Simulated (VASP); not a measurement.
# Ba8Zn4F23 (a cell with a defect) in VASP: further runs

Ba8Zn4F23 (a cell with a defect) is run at these levels: LDA; tasks: single point.

All numbers are computed with VASP 6.6.1; they aren't measurements. Logs are shortened: lines on timing, memory, paths and dates and some standing lists are left out, and cuts for length are marked.

## Step 1: The cell of the first run

The cell holds a defect, 35 atoms: a = 8.074 Å, b = 8.074 Å, c = 8.266 Å, α = 104.13°, β = 104.13°, γ = 90.00°.

## Step 2: Single point, LDA

INCAR reads:

```
  PREC = Accurate
  ENCUT = 520
  EDIFF = 1E-7
  ISMEAR = 0
  SIGMA = 0.01
  LREAL = Auto
  LASPH = T
  NELM = 100
  ALGO = Normal
  ISIF = 2
  LWAVE = F
  LCHARG = F
  GGA = CA
  NBANDS = 168
  NELECT = 288.0
```

KPOINTS reads:

```
Automatic mesh
0
Gamma
  1 1 1
  0.25 0.25 0.25
```

POSCAR reads:

```
Ba8Zn4F23
1.0
    0.0000000000     -8.0738853000      0.0000000000
    8.0738853000      0.0000000000      0.0000000000
   -2.0184713300      2.0184713300      7.7571255300
Ba Zn F
8 4 23
Direct
    0.4204262862      0.4134452606      0.7022654176
    0.0773888832      0.0739268573      0.2919431936
    0.4177710917      0.9312268624      0.7065306574
    0.0806042689      0.5749759192      0.3122286716
    0.9353815626      0.4155367984      0.7019665956
    0.5759958633      0.0758890560      0.3104564946
    0.9326561399      0.9324396394      0.6975247441
    0.5753489039      0.5731832799      0.3085563062
    0.2519403106      0.2522696440      0.0056404914
    0.2492362978      0.7475222965     -0.0054232718
    0.7486435042      0.2508665541     -0.0046561062
    0.7521060722      0.7534111440      0.0136653712
    0.3155688572      0.3165883168      0.2505464160
    0.1904097843      0.1859720200      0.7584139224
    0.2903483415      0.0014906338      0.0086526897
    0.1269563777      0.3694483041      0.4970009812
    0.3709269156      0.1188320537      0.4963460995
   -0.0008538075      0.2102501328     -0.0006572022
    0.3191161837      0.8024577045      0.2370087983
    0.1822833552      0.6902184878      0.7525595631
    0.2061028423      0.5002449947     -0.0007234639
    0.1255550517      0.8750870025      0.4937727236
    0.3861675605      0.6287259976      0.5188201460
   -0.0176154379      0.7862124292     -0.0189073903
    0.8111126646      0.3230787313      0.2376484682
    0.6879524912      0.1817597663      0.7528828788
    0.7095292625     -0.0118703838     -0.0101795439
    0.6292120539      0.3799645200      0.5145344090
    0.8783596734      0.1242695701      0.4909241168
    0.5008453678      0.2928847717      0.0006257473
    0.8052858702      0.8003985082      0.2556195581
    0.7724356444      0.5051804234     -0.0397267002
    0.6275416965      0.8716431330      0.5165640268
    0.8715544278      0.6252865003      0.5168141194
    0.5024465219      0.7110569910     -0.0403985985
```

Potentials or basis: VASP PAW LDA potentials, release 64 (Ba_sv, Zn, F).

On the command line:

```sh
> cat potpaw_LDA.64/Ba_sv/POTCAR potpaw_LDA.64/Zn/POTCAR potpaw_LDA.64/F/POTCAR > POTCAR
> mpirun -np 1 vasp_std > vasp.out
```

OUTCAR:

```text
PREC = Accurate
   ENCUT = 520
   EDIFF = 1E-7
   ISMEAR = 0
   LREAL = Auto
   LASPH = T
   NELM = 100
   ISIF = 2
   GGA = CA
   NELECT = 288.0

 ion  position               nearest neighbor table
   1  0.420  0.413  0.702-  16 2.52  28 2.53  17 2.53  23 2.55  35 2.75  30 2.80  14 2.81  26 2.88
                            20 2.97  32 3.07  21 3.28  11 3.61   9 3.62  10 3.67  12 3.81   3 3.90
   2  0.077  0.074  0.292-  17 2.52  29 2.53  16 2.53  22 2.55  18 2.83  13 2.88  24 2.95  19 2.96
                            25 2.97  31 3.02  15 3.17  27 3.33   9 3.60  12 3.61  10 3.66  11 3.69
   3  0.418  0.931  0.707-  23 2.53  17 2.53  22 2.54  33 2.55  14 2.78  27 2.83  15 2.86  26 2.87
                            20 2.87  35 3.02  30 3.26  10 3.61   9 3.62  11 3.66  12 3.77   7 3.90
   4  0.081  0.575  0.312-  16 2.49  22 2.49  23 2.60  34 2.63  25 2.83  13 2.86  31 2.89  21 2.93
                            19 2.93  32 3.26   9 3.69  12 3.71  11 3.76  10 3.77   8 4.00   2 4.01
   5  0.935  0.416  0.702-  34 2.52  16 2.52  29 2.53  28 2.55  32 2.73  21 2.80  14 2.80  20 2.86
                            26 2.92  18 3.23  24 3.26   9 3.61  11 3.64  10 3.65  12 3.83   7 3.89
   6  0.576  0.076  0.310-  17 2.49  29 2.50  28 2.58  33 2.61  19 2.88  15 2.89  13 2.90  31 2.92
                            25 3.02  27 3.03  12 3.66   9 3.71  10 3.75  11 3.78   2 3.99   8 4.02
   7  0.933  0.932  0.698-  22 2.53  33 2.53  29 2.54  34 2.54  14 2.79  24 2.82  20 2.84  18 2.86
                            26 2.86  27 3.30  15 3.31   9 3.66  10 3.68  11 3.68  12 3.84   5 3.89
   8  0.575  0.573  0.309-  28 2.54  23 2.54  34 2.55  33 2.56  31 2.79  13 2.82  19 2.83  25 2.83
                            30 2.90  35 3.26   9 3.67  12 3.68  11 3.73  10 3.75   4 4.00   6 4.02
   9  0.252  0.252  0.006-  13 1.90  14 1.92  21 2.05  30 2.05  15 2.05  18 2.06   2 3.60   5 3.61
                             1 3.62   3 3.62   7 3.66   8 3.67   4 3.69   6 3.71
  10  0.249  0.748  0.995-  20 1.88  19 1.88  21 2.04  15 2.05  35 2.14  24 2.16   3 3.61   5 3.65
                             2 3.66   1 3.67   7 3.68   6 3.75   8 3.75   4 3.77
  11  0.749  0.251  0.995-  25 1.88  26 1.88  30 2.04  18 2.04  27 2.13  32 2.16   1 3.61   5 3.64
                             3 3.66   7 3.68   2 3.69   8 3.73   4 3.76   6 3.78
  12  0.752  0.753  0.014-  31 1.88  32 1.96  35 1.97  24 1.97  27 1.97   2 3.61   6 3.66   8 3.68
                             4 3.71   3 3.77   1 3.81   5 3.83   7 3.84
  13  0.316  0.317  0.251-   9 1.90   8 2.82   4 2.86   2 2.88   6 2.90
  14  0.190  0.186  0.758-   9 1.92   3 2.78   7 2.79   5 2.80   1 2.81
  15  0.290  0.001  0.009-  10 2.05   9 2.05   3 2.86   6 2.89   2 3.17   7 3.31
  16  0.127  0.369  0.497-   4 2.49   1 2.52   5 2.52   2 2.53
  17  0.371  0.119  0.496-   6 2.49   2 2.52   1 2.53   3 2.53
  18  0.999  0.210  0.999-  11 2.04   9 2.06   2 2.83   7 2.86   5 3.23
  19  0.319  0.802  0.237-  10 1.88   8 2.83   6 2.88   4 2.93   2 2.96
  20  0.182  0.690  0.753-  10 1.88   7 2.84   5 2.86   3 2.87   1 2.97
  21  0.206  0.500  0.999-  10 2.04   9 2.05   5 2.80   4 2.93   1 3.28
  22  0.126  0.875  0.494-   4 2.49   7 2.53   3 2.54   2 2.55
  23  0.386  0.629  0.519-   3 2.53   8 2.54   1 2.55   4 2.60
  24  0.982  0.786  0.981-  12 1.97  10 2.16   7 2.82   2 2.95   5 3.26
  25  0.811  0.323  0.238-  11 1.88   4 2.83   8 2.83   2 2.97   6 3.02
  26  0.688  0.182  0.753-  11 1.88   7 2.86   3 2.87   1 2.88   5 2.92
  27  0.710  0.988  0.990-  12 1.97  11 2.13   3 2.83   6 3.03   7 3.30   2 3.33
  28  0.629  0.380  0.515-   1 2.53   8 2.54   5 2.55   6 2.58
  29  0.878  0.124  0.491-   6 2.50   5 2.53   2 2.53   7 2.54
  30  0.501  0.293  0.001-  11 2.04   9 2.05   1 2.80   8 2.90   3 3.26
  31  0.805  0.800  0.256-  12 1.88   8 2.79   4 2.89   6 2.92   2 3.02
  32  0.772  0.505  0.960-  12 1.96  11 2.16   5 2.73   1 3.07   4 3.26
  33  0.628  0.872  0.517-   7 2.53   3 2.55   8 2.56   6 2.61
  34  0.872  0.625  0.517-   5 2.52   7 2.54   8 2.55   4 2.63
  35  0.502  0.711  0.960-  12 1.97  10 2.14   1 2.75   3 3.02   8 3.26

  LATTYP: Found a base centered monoclinic cell.
 ALAT       =    11.4181980923
 B/A-ratio  =     1.0000000000
 C/A-ratio  =     0.7239039771
 COS(beta)  =    -0.3453496714

  Lattice vectors:

 A1 = (   0.0000000000,  -8.0738853000,   0.0000000000)
 A2 = (   8.0738853000,   0.0000000000,   0.0000000000)
 A3 = (  -2.0184713300,   2.0184713300,   7.7571255300)

Analysis of symmetry for initial positions (statically):
=====================================================================
 Subroutine PRICEL returns:
 Original cell was already a primitive cell.

 Routine SETGRP: Setting up the symmetry group for a
 base centered monoclinic supercell.

 Subroutine GETGRP returns: Found  1 space group operations
 (whereof  1 operations were pure point group operations)
 out of a pool of  4 trial point group operations.

The static configuration has the point symmetry C_1 .

Analysis of symmetry for dynamics (positions and initial velocities):
=====================================================================
[... 116 lines left out ...]
     0.000000000 -0.123856107  0.032228433     1.000000000  0.000000000  0.000000000
     0.123856107  0.000000000  0.032228433     0.000000000  1.000000000  0.000000000
     0.000000000  0.000000000  0.128913732     0.000000000  0.000000000  1.000000000

  Length of vectors
     0.127980495  0.127980495  0.128913732

  Shift w.r.t. Gamma in fractional coordinates (k-lattice)
     0.250000000  0.250000000  0.250000000

 Subroutine IBZKPT returns following result:
 ===========================================

 Found      1 irreducible k-points:

 Following reciprocal coordinates:
            Coordinates               Weight
  0.250000  0.250000  0.250000      2.000000
   k-points           NKPTS =      1   k-points in BZ     NKDIM =      1   number of bands    NBANDS=    168
   number of dos      NEDOS =    301   number of ions     NIONS =     35
   total plane-waves  NPLWV = 230400
   dimension x,y,z NGX =    60 NGY =   60 NGZ =   64
   dimension x,y,z NGXF=   120 NGYF=  120 NGZF=  128
   ions per type =               8   4  23
   NGX,Y,Z   is equivalent  to a cutoff of  12.35, 12.35, 12.87 a.u.
   NGXF,Y,Z  is equivalent  to a cutoff of  24.71, 24.71, 25.74 a.u.
 SYSTEM =  unknown system
   PREC   = accura    normal or accurate (medium, high low for compatibility)
   ISTART =      0    job   : 0-new  1-cont  2-samecut
   ICHARG =      2    charge: 1-file 2-atom 10-const
   ISPIN  =      1    spin polarized calculation?
   LNONCOLLINEAR =      F non collinear calculations
   LSORBIT =      F    spin-orbit coupling
   LASPH  =      T    aspherical Exc in radial PAW
   ENCUT  =  520.0 eV  38.22 Ry    6.18 a.u.  15.01 15.01 15.37*2*pi/ulx,y,z
   NELM   =    100;   NELMIN=  2; NELMDL= -5     # of ELM steps
   EDIFF  = 0.1E-06   stopping-criterion for ELM
   LREAL  =      T    real-space projection
   EDIFFG = 0.1E-05   stopping-criterion for IOM
   NSW    =      0    number of steps for IOM
   IBRION =     -1    ionic relax: 0-MD 1-quasi-New 2-CG
   NFREE  =      0    steps in history (QN), initial steepest desc. (CG)
   ISIF   =      2    stress and relaxation
   ISYM   =      2    0-nonsym 1-usesym 2-fastsym
   POTIM  = 0.5000    time-step for ionic-motion
   TEBEG  =    0.0;   TEEND  =   0.0 temperature during run
   PSTRESS=    0.0 pullay stress
   NELECT =     288.0000    total number of electrons
   NUPDOWN=      -1.0000    fix difference up-down
   EMIN   =  10.00;   EMAX   =-10.00  energy-range for DOS
   EFERMI =   0.00;   METHOD = LEGACY
   ISMEAR =     0;   SIGMA  =   0.01  broadening in eV -4-tet -1-fermi 0-gaus
   EFERMI_NEDOS =   21; number of points for ismear=-14 and -15
   IALGO  =     38    algorithm
   IMIX   =      4    mixing-type and parameters
     AMIX     =   0.40;   BMIX     =  1.00
     AMIX_MAG =   1.60;   BMIX_MAG =  1.00
  volume/ion in A,a.u.               =      14.45        97.50
  Fermi-wavevector in a.u.,A,eV,Ry     =   1.357012  2.564381 25.054876  1.841481
  Thomas-Fermi vector in A             =   2.483966
   LORBIT       =      0    0 simple, 1 ext, 2 COOP (PROOUT), +10 PAW based schemes
   GGA     = CA    functional components
   LHFCALC =     F    Hartree Fock is set to
   AEXX    =    0.0000 exact exchange contribution
   IVDW    =     0    specifies the selected vdW correction
   LEPSILON=     F    determine dielectric tensor
   LRPA    =     F    only Hartree local field effects (RPA)
 non-spin polarized calculation
 Gauss-broadening in eV      SIGMA  =   0.01
  energy-cutoff  :      520.00
  volume of cell :      505.67
 maximum number of plane-waves:     13593
 NGX is ok and might be reduce to    60
   NGX = 31   NGY = 31   NGZ = 31

 number of electron     288.0000006 magnetization

 Free energy of the ion-electron system (eV)
  ---------------------------------------------------
  ext. energy  EPLUGINS =         0.00000000
  ---------------------------------------------------
  free energy    TOTEN  =      -199.49407709 eV

  energy without entropy =     -199.49407709  energy(sigma->0) =     -199.49407709

 E-fermi :  -0.2769     XC(G=0): -10.7320

 val. band max:       -0.3255615353   @ k =   0.2500   0.2500   0.2500
 cond. band min:       4.5973557831   @ k =   0.2500   0.2500   0.2500
 fundamental gap:      4.9229173183
 Fermi energy:        -0.2768782674

 k-point     1 :       0.2500    0.2500    0.2500
  band No.  band energies     occupation
      1     -24.1580      2.00000
      2     -24.0057      2.00000
      3     -23.9603      2.00000
      4     -23.8888      2.00000
      5     -23.8469      2.00000
      6     -23.8132      2.00000
[... 148 lines left out ...]
    155       7.5246      0.00000
    156       7.6793      0.00000
 [bands above 156 left out]

------------------------ aborting loop because EDIFF is reached ----------------------------------------

  FORCE on cell =-STRESS in cart. coord.  units (eV):
  Direction    XX          YY          ZZ          XY          YZ          ZX
  --------------------------------------------------------------------------------------
  -------------------------------------------------------------------------------------
  Total       -0.9210640     -1.1878209      0.3148210      0.2693822      0.0993803      0.2029921
  in kB       -2.9183302     -3.7635316      0.9974895      0.8535196      0.3148800      0.6431670
  external PRESSURE =      -1.8947907 kB  Pullay stress =       0.0000000 kB

 VOLUME and BASIS-vectors are now :
 -----------------------------------------------------------------------------
  energy-cutoff  :      520.00
  volume of cell :      505.67
      direct lattice vectors                 reciprocal lattice vectors
     0.000000000 -8.073885300  0.000000000     0.000000000 -0.123856107  0.032228433
     8.073885300  0.000000000  0.000000000     0.123856107  0.000000000  0.032228433
    -2.018471330  2.018471330  7.757125530     0.000000000  0.000000000  0.128913732

 POSITION                                       TOTAL-FORCE (eV/Angst)
 -----------------------------------------------------------------------------------
      1.92061     -1.97697      5.44756         0.007073      0.001534      0.181551
      0.00760     -0.03555      2.26464        -0.019097      0.013270     -0.214516
      6.09251     -1.94692      5.48065        -0.000519     -0.007416      0.193521
      4.01206     -0.02056      2.42200         0.013769      0.009644     -0.213588
      1.93810     -6.13526      5.44524        -0.007222      0.010783      0.183814
     -0.01393     -4.02388      2.40825        -0.001774     -0.020796     -0.207412
[... 27 lines left out ...]
      4.00532     -5.99366      4.00899         0.003644     -0.004625     -0.013909
      3.80406     -2.11977      7.44375         0.015056      0.036824      0.017072
 -----------------------------------------------------------------------------------
    total drift:                               -0.001016     -0.003863      0.004830

  FREE ENERGIE OF THE ION-ELECTRON SYSTEM (eV)
  ---------------------------------------------------
  free  energy   TOTEN  =      -199.4940770915 eV

  energy  without entropy=     -199.4940770915  energy(sigma->0) =     -199.49407709
```

Run time: 2.3 min. Hardware: 1 thread of Intel Xeon Platinum 8559C (Emerald Rapids), shared host; peak memory 0.41 GiB.

What came out:

```yaml
Free_energy: -199.4941 eV
Largest_force: 0.226 eV/Å
```

Forces in eV/Å, atoms in the order of the input:
```
Ba   0.007  0.002  0.182
Ba  -0.019  0.013 -0.215
Ba  -0.001 -0.007  0.194
Ba   0.014  0.010 -0.214
Ba  -0.007  0.011  0.184
Ba  -0.002 -0.021 -0.207
Ba  -0.004  0.009  0.193
Ba   0.013  0.002 -0.226
Zn  -0.002  0.002 -0.006
Zn   0.002  0.002  0.010
Zn   0.001 -0.001  0.007
Zn   0.009 -0.006 -0.073
F   -0.005  0.001  0.093
F    0.003 -0.001 -0.076
F    0.001  0.009  0.003
F   -0.021 -0.004  0.004
F   -0.011  0.020  0.014
F    0.017  0.001 -0.004
F    0.001  0.006  0.102
F   -0.008 -0.003 -0.111
F    0.001 -0.014  0.017
F    0.027 -0.005  0.000
F   -0.003  0.003 -0.003
F   -0.014 -0.037 -0.003
F   -0.015  0.002  0.104
F    0.001 -0.001 -0.105
F    0.037 -0.010  0.000
F   -0.004 -0.005 -0.002
F    0.005 -0.020  0.000
F   -0.014 -0.001  0.014
F    0.009 -0.007  0.109
F   -0.040  0.014  0.023
F    0.004  0.005 -0.012
F    0.004 -0.005 -0.014
F    0.015  0.037  0.017
```

Caveat: the k points lie up to 0.81 Å⁻¹ apart; the cell carries a net charge on a neutralising background, which shifts energy and pressure; the cell is charged against a uniform background, so pressure and absolute levels hang on convention; spin-orbit coupling is left out, which moves the levels of the heavy elements.

## Step 3: Single point, LDA

INCAR reads:

```
ALGO = Normal
EDIFF = 1E-6
ENCUT = 520
GGA = CA
ISIF = 2
ISMEAR = 0
LASPH = T
LCHARG = F
LREAL = Auto
LWAVE = F
NBANDS = 168
NELECT = 288.0
NELM = 80
PREC = Accurate
SIGMA = 0.01
```

KPOINTS is that of step 2.

POSCAR reads:

```
Ba8Zn4F23
1.0
    0.0000000000     -8.0738853000      0.0000000000
    8.0738853000      0.0000000000      0.0000000000
   -2.0184713300      2.0184713300      7.7571255300
Ba Zn F
8 4 23
Direct
    0.4172975464      0.4151294452      0.7007047880
    0.0744740911      0.0734288695      0.2925878911
    0.4137333111      0.9302669061      0.7016395415
    0.0800306869      0.5744468016      0.3065109609
    0.9356599936      0.4178646764      0.7022509793
    0.5764746208      0.0791561860      0.3147396533
    0.9304635946      0.9304351077      0.6983157587
    0.5741694506      0.5742181261      0.3048308282
    0.2529010470      0.2499147524      0.0045876530
    0.2521267146      0.7472686260     -0.0029684965
    0.7484460576      0.2467761862     -0.0091789155
    0.7535581873      0.7511733380      0.0121400639
    0.3175531613      0.3160564841      0.2493252162
    0.1878484360      0.1858803625      0.7575043071
    0.2968126972      0.0003525778      0.0084344387
    0.1243855770      0.3709339147      0.4940416376
    0.3686656233      0.1209032480      0.4968680712
    0.0000237047      0.2067775708      0.0001785455
    0.3197036786      0.8032939025      0.2401514572
    0.1849925848      0.6901194039      0.7540844837
    0.2082693239      0.4983342571     -0.0001403871
    0.1218975638      0.8727297561      0.4916368809
    0.3836565115      0.6278157888      0.5144203203
   -0.0096469384      0.7820260620     -0.0107087348
    0.8039339673      0.3001705562      0.2330900787
    0.6883143448      0.1901307751      0.7489564243
    0.7128691926     -0.0312881464     -0.0487834055
    0.6288960214      0.3853893419      0.5157389789
    0.8792887894      0.1257860117      0.4964939635
    0.5010903947      0.2888824011     -0.0048980772
    0.8029142331      0.8134623146      0.2540716909
    0.7841043536      0.5047112342     -0.0250111977
    0.6270146451      0.8711922531      0.5161239153
    0.8719118479      0.6231863675      0.5097522252
    0.5051308952      0.7024839589     -0.0284864541
```

Potentials or basis: VASP PAW LDA potentials, release 64 (Ba_sv, Zn, F).

On the command line:

```sh
> cat potpaw_LDA.64/Ba_sv/POTCAR potpaw_LDA.64/Zn/POTCAR potpaw_LDA.64/F/POTCAR > POTCAR
> mpirun -np 1 vasp_std > vasp.out
```

Run time: 2.1 min. Hardware: 1 thread of Intel Xeon Platinum 8559C (Emerald Rapids), shared host; peak memory 0.4 GiB.

Results (log left out):

```yaml
Free_energy: -199.4732 eV
Largest_force: 0.234 eV/Å
```

Forces in eV/Å, atoms in the order of the input:
```
Ba   0.008  0.006  0.186
Ba  -0.023 -0.006 -0.200
Ba  -0.017 -0.021  0.233
Ba  -0.018  0.036 -0.221
Ba  -0.007  0.015  0.179
Ba  -0.010 -0.023 -0.219
Ba  -0.020  0.003  0.207
Ba  -0.013 -0.020 -0.224
Zn  -0.021 -0.004 -0.008
Zn   0.010  0.003  0.013
Zn  -0.032  0.001  0.013
Zn  -0.025 -0.027 -0.079
F   -0.006  0.003  0.097
F   -0.001 -0.002 -0.079
F   -0.011  0.015  0.000
F   -0.026 -0.005  0.016
F   -0.005  0.019 -0.006
F    0.029 -0.001 -0.008
F    0.000  0.004  0.090
F   -0.005 -0.003 -0.098
F    0.025 -0.021  0.002
F    0.023  0.015 -0.009
F    0.002  0.000 -0.007
F    0.002 -0.009 -0.045
F    0.035 -0.004  0.088
F   -0.003 -0.002 -0.119
F    0.066  0.006  0.078
F    0.001 -0.008  0.008
F    0.005 -0.021 -0.007
F   -0.015  0.007  0.020
F    0.002 -0.005  0.128
F    0.000  0.016  0.024
F   -0.003  0.012 -0.016
F    0.014  0.000 -0.002
F    0.037  0.018 -0.037
```

Levels at points of the mesh, in eV from the Fermi level:
| k point | band 140 | band 141 | band 142 | band 143 | band 144 | band 145 | band 146 | band 147 | band 148 | band 149 |
| --- | --- | --- | --- | --- | --- | --- | --- | --- | --- | --- |
| (0.25, 0.25, 0.25) | -0.92 | -0.76 | -0.65 | -0.22 | -0.13 | 4.77 | 6.00 | 6.47 | 6.76 | 6.85 |

Caveat: the k points lie up to 0.81 Å⁻¹ apart; the cell carries a net charge on a neutralising background, which shifts energy and pressure; the cell is charged against a uniform background, so pressure and absolute levels hang on convention; spin-orbit coupling is left out, which moves the levels of the heavy elements.

[end of part 1 of 2]
